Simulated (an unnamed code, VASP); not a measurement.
# WSe2: VASP beside the unnamed code, part 2 of 2

One calculation is typed for both programs; each brings its own data sets. How far apart do they land? The structure shown is the start of the unnamed-code relaxation below; VASP solves that cell, so the two are compared at the walk's first step.

VASP 6.6.1 and the unnamed code.

So far. Step 4 (Differences): The forces differ by 11 meV/Å r.m.s., which is 14.1 % of the r.m.s. force of 0.076 eV/Å (both taken over all components). Where the cell holds vacuum, a pressure given here is an average over it and none of the material.

## (6) VASP: single point, LDA, start cell

Level of this step: LDA, no spin polarisation; plane waves and PAW (Se, W) (VASP).

The same cell, functional (in two slightly different forms), mesh and smearing now go to VASP, with its own data sets.

The input, INCAR:

```
SYSTEM = WSe2
PREC = Accurate
ENCUT = 520
EDIFF = 1E-06
NELM = 120
ISMEAR = -1
SIGMA = 0.02
LREAL = .FALSE.
ALGO = Normal
GGA = CA
NBANDS = 15
LASPH = .TRUE.
LORBIT = 11
LWAVE = .FALSE.
LCHARG = .FALSE.
ISIF = 2
GGA_COMPAT = .FALSE.
EFERMI = MIDGAP
KPAR = 2
```

The input, POSCAR:

```
WSe2
1.0
    3.2900000000      0.0000000000      0.0000000000
   -1.6450000000      2.8492240000      0.0000000000
    0.0000000000      0.0000000000     19.3462600000
Se W
2 1
Direct
    0.6666666082      0.3333332163      0.5864833823
    0.6666666082      0.3333332163      0.4135166177
    0.3333332163      0.6666664327      0.5000000000
```

The input, KPOINTS:

```
Automatic mesh
0
Gamma
12 12 1
0 0 0
```

The projector-augmented-wave data sets are Se and W (LDA family, release 64).

The run is started by

```bash
$ mpirun -np 2 vasp_std
```

Numbers of over 12 decimals in the logs are rounded to 6 here.

What it wrote:

```text
[banner, memory and clock lines left out]
running    2 mpi-ranks, on    1 nodes
[...]
LDA part: xc-table for (Slater(with rela. corr.)+CA(PZ))
 , standard interpolation
 POSCAR, INCAR and KPOINTS ok, starting setup
[...]
entering main loop
       N       E                     dE             d eps       ncg     rms          rms(c)
DAV:   1     0.120774857369E+03    0.12077E+03   -0.62584E+03   570   0.898E+02
DAV:   2    -0.123229317688E+02   -0.13310E+03   -0.12496E+03   949   0.172E+02
DAV:   3    -0.250252364565E+02   -0.12702E+02   -0.12577E+02   759   0.615E+01
DAV:   4    -0.252585315745E+02   -0.23330E+00   -0.23287E+00   739   0.102E+01
[...]
DAV:  20    -0.241841598242E+02   -0.25569E-05   -0.79700E-08   579   0.113E-03    0.142E-03
DAV:  21    -0.241841612518E+02   -0.14276E-05   -0.68335E-08   488   0.111E-03    0.277E-04
DAV:  22    -0.241841617082E+02   -0.45635E-06   -0.33984E-08   551   0.687E-04
   1 F= -.24184162E+02 E0= -.24184162E+02  d E =-.708293E-19
```

OUTCAR, selected parts (step 6):

```text
  Total       -1.7084832     -1.7084838     -1.4344064      0.0000000     -0.0000000     -0.0000000
  in kB      -15.0939113    -15.0939158    -12.6725289      0.0000000     -0.0000000     -0.0000000
  external PRESSURE =     -14.2867854 kB  Pullay stress =       0.0000000 kB

 POSITION                                       TOTAL-FORCE (eV/Angst)
 -----------------------------------------------------------------------------------
      1.64500      0.94974     11.34626         0.000000     -0.000000     -0.425915
      1.64500      0.94974      8.00000        -0.000000     -0.000000      0.425915
     -0.00000      1.89948      9.67313         0.000000      0.000000      0.000000
 -----------------------------------------------------------------------------------
    total drift:                               -0.000000      0.000266      0.000000

  FREE ENERGIE OF THE ION-ELECTRON SYSTEM (eV)
  ---------------------------------------------------
  free  energy   TOTEN  =       -24.1841617082 eV

  energy  without entropy=      -24.1841617082  energy(sigma->0) =      -24.18416171

[... 2 parts as in an earlier step ...]

[... 1 further part left out ...]
[key lines of the parts left out:]
E-fermi :  -1.0978
```

## (7) Comparison

What differs besides the data sets and the points named for the pairs above, as far as they apply: the two LDA forms differ slightly; the data sets hold 46 valence electrons in the unnamed code (on its default PAW (the set named soft_2) files) and 18 in VASP; VASP's log shows a relativistic correction to its local exchange, the unnamed code's none. Total energies have different zeros and are not compared.

Forces (eV/Å; atoms numbered as in POSCAR):

```
atom       unnamed x, y, z          VASP x, y, z
 Se1  0.000, 0.000, -0.432  0.000, 0.000, -0.426
 Se2   0.000, 0.000, 0.432   0.000, 0.000, 0.426
  W3   0.000, 0.000, 0.000   0.000, 0.000, 0.000
```

The forces differ by 2.8 meV/Å r.m.s., which is 1.4 % of the r.m.s. force of 0.201 eV/Å (both taken over all components). Where the cell holds vacuum, a pressure given here is an average over it and none of the material.

## (8) the unnamed code: relaxation, RPBE

The two programs are compared at the cell with which this relaxation starts, whose forces are those of its first step.

The structure compared here is the start of the unnamed-code relaxation; VASP solves that cell, so the two are compared at the walk's first step.

The input, input.yaml:

```yaml
crystal:
  lattice:
    - [3.29, 0.0, 0.0]
    - [-1.645, 2.849223578, 0.0]
    - [0.0, 0.0, 19.34626]
  atoms:
    - { symbol: Se, position: [0.666666667, 0.333333333, 0.586483382] }
    - { symbol: W, position: [0.333333333, 0.666666667, 0.5] }
    - { symbol: Se, position: [0.666666667, 0.333333333, 0.413516618] }
kpoints:
  mp_grid: { grid: [12, 12, 1] }
scf:
  occupations: { method: fermi_dirac, width: 0.02 }
  n_extra_bands: 8
hamiltonian:
  xc: rpbe
  pseudopotentials: { kind: paw }
output:
  forces: true
  write_potential: true
  volumetric_format: []
relax:
  f_tol: 0.01
  max_steps: 40
  cell: { fix: [c, alpha, beta] }
```

The run is started by

```bash
$ dft run input.yaml --threads 4 --pin off --max-ram 8192MiB --backend cpu --events-out ev --progress --plain --runs-dir out
```

What it wrote:

```text
[...]
Crystal: 3 atoms, lattice volume = 181.351 Å³
Basis set: ecut = 420 eV, 3629 PW (Γ), exchange–correlation on 48×48×270 points (8 copies of the dense FFT grid, shifted against one another)
Bands: 31, of which v1, the nominal top of the filled ones, is band 23 counted from 1 (22 counted from 0)
Symmetry: 12 space group operations
[...]
--- Relaxed structure (5 steps of the walk, 5 accepted, 1 SCFs on fresh bases) ---
[...]
cell:  # Å, volume = 187.7294 Å³
    - [3.347359, 6.3681083265993656e-18, 0.0]
    - [-1.673679, 2.898898, 0.0]
    - [0.0, 0.0, 19.34626]
  atoms:
    - { symbol: Se, position: [0.666667, 0.333333, 0.586809] }
    - { symbol: W, position: [0.333333, 0.666667, 0.500000] }
    - { symbol: Se, position: [0.666667, 0.333333, 0.413191] }
[key lines of the parts left out:]
SCF converged after 8 iterations
Free energy (F): -21349.462256 eV
Fermi energy:    1.491253 eV
P = ⅓ Tr σ = 0.0004 GPa (0.004 kbar)
```

Elapsed: 32 s, on 4 threads of Intel Xeon at 2.50GHz (Skylake/Cascade Lake), shared host; peak memory 0.56 GiB.

## (9) VASP: single point, RPBE, start cell

The same cell, functional, mesh and smearing now go to VASP, with its own data sets.

Changes to INCAR since step 6:

```diff
@@ -9,3 +9,3 @@
 ALGO = Normal
-GGA = CA
+GGA = RP
 NBANDS = 15
```

POSCAR is that of step 6.

KPOINTS is that of step 6.

The projector-augmented-wave data sets are Se and W (PBE family, release 64).

The run is started by

```bash
$ mpirun -np 2 vasp_std
```

What it wrote:

```text
[banner, memory and clock lines left out]
running    2 mpi-ranks, on    1 nodes
[...]
[... a notice as in an earlier step ...]

 LDA part: xc-table for (Slater+PW92), standard interpolation
 POSCAR, INCAR and KPOINTS ok, starting setup
[...]
entering main loop
       N       E                     dE             d eps       ncg     rms          rms(c)
DAV:   1     0.123392520307E+03    0.12339E+03   -0.62433E+03   570   0.898E+02
DAV:   2    -0.830068662553E+01   -0.13169E+03   -0.12317E+03   925   0.176E+02
DAV:   3    -0.211933011799E+02   -0.12893E+02   -0.12751E+02   773   0.625E+01
DAV:   4    -0.214263746694E+02   -0.23307E+00   -0.23228E+00   725   0.102E+01
[...]
DAV:  19    -0.204444030574E+02   -0.78229E-05   -0.19754E-07   614   0.166E-03    0.188E-03
DAV:  20    -0.204444141358E+02   -0.11078E-04   -0.82349E-07   529   0.251E-03    0.409E-04
DAV:  21    -0.204444146309E+02   -0.49516E-06   -0.30276E-08   579   0.764E-04
   1 F= -.20444415E+02 E0= -.20444415E+02  d E =-.610040E-19
```

Parts of OUTCAR (step 9):

```text
  Total        1.8659109      1.8659115      1.3935440      0.0000000     -0.0000000      0.0000000
  in kB       16.4847353     16.4847402     12.3115224      0.0000000     -0.0000000      0.0000000
  external PRESSURE =      15.0936660 kB  Pullay stress =       0.0000000 kB

 POSITION                                       TOTAL-FORCE (eV/Angst)
 -----------------------------------------------------------------------------------
      1.64500      0.94974     11.34626        -0.000000      0.000000      0.419898
      1.64500      0.94974      8.00000         0.000000      0.000000     -0.419898
     -0.00000      1.89948      9.67313        -0.000000      0.000000      0.000000
 -----------------------------------------------------------------------------------
    total drift:                                0.000000      0.000249      0.000000

  FREE ENERGIE OF THE ION-ELECTRON SYSTEM (eV)
  ---------------------------------------------------
  free  energy   TOTEN  =       -20.4444146309 eV

  energy  without entropy=      -20.4444146309  energy(sigma->0) =      -20.44441463

[... 2 parts as in an earlier step ...]

[... 1 further part left out ...]
[key lines of the parts left out:]
E-fermi :  -0.7900
```

## (10) Side by side

What differs besides the data sets and the points named for the pairs above, as far as they apply: the data sets hold 46 valence electrons in the unnamed code (on its default PAW (the set named soft_2) files) and 18 in VASP. Total energies have different zeros and are not compared.

Forces (eV/Å; atoms numbered as in POSCAR):

```
atom       unnamed x, y, z          VASP x, y, z
 Se1   0.000, 0.000, 0.474   0.000, 0.000, 0.420
 Se2  0.000, 0.000, -0.474  0.000, 0.000, -0.420
  W3   0.000, 0.000, 0.000   0.000, 0.000, 0.000
```

The forces differ by 25 meV/Å r.m.s., which is 12.8 % of the r.m.s. force of 0.198 eV/Å (both taken over all components). Where the cell holds vacuum, a pressure given here is an average over it and none of the material.

## (11) Results

- r.m.s. force difference (single point, PBEsol, start cell): 11 meV/Å
- r.m.s. force difference (single point, LDA, start cell): 1.4 % of the r.m.s. force
- r.m.s. force difference (single point, RPBE, start cell): 25 meV/Å

What this shows: The r.m.s. force difference is 25 meV/Å (single point, RPBE, start cell), beyond the 12 meV/Å picked in this series as the mark of a large difference. The data sets hold unlike numbers of valence electrons (46 in the unnamed code and 18 in VASP), so part of the differences may come from the potentials. What causes the difference of the single point, RPBE, start cell pair stays open here. 7 further pairs of this series are not shown here. How closely two codes agree says nothing of how well the functional describes the real material.

[Lines on the potential files, build, host, timing and source positions are cut from VASP's logs without a mark.]

[Logs are printed without paths, hosts, clocks, repeated set-up lines and the standing remarks that a program may print on its own settings, such as how far it seeks lower states.]

[Hosts, paths, dates, database ids (printed as entryN), source tags and the programs' standing remarks are cut or masked in the printed files.]

[VASP runs that did not converge can be left out without a line of their own.]
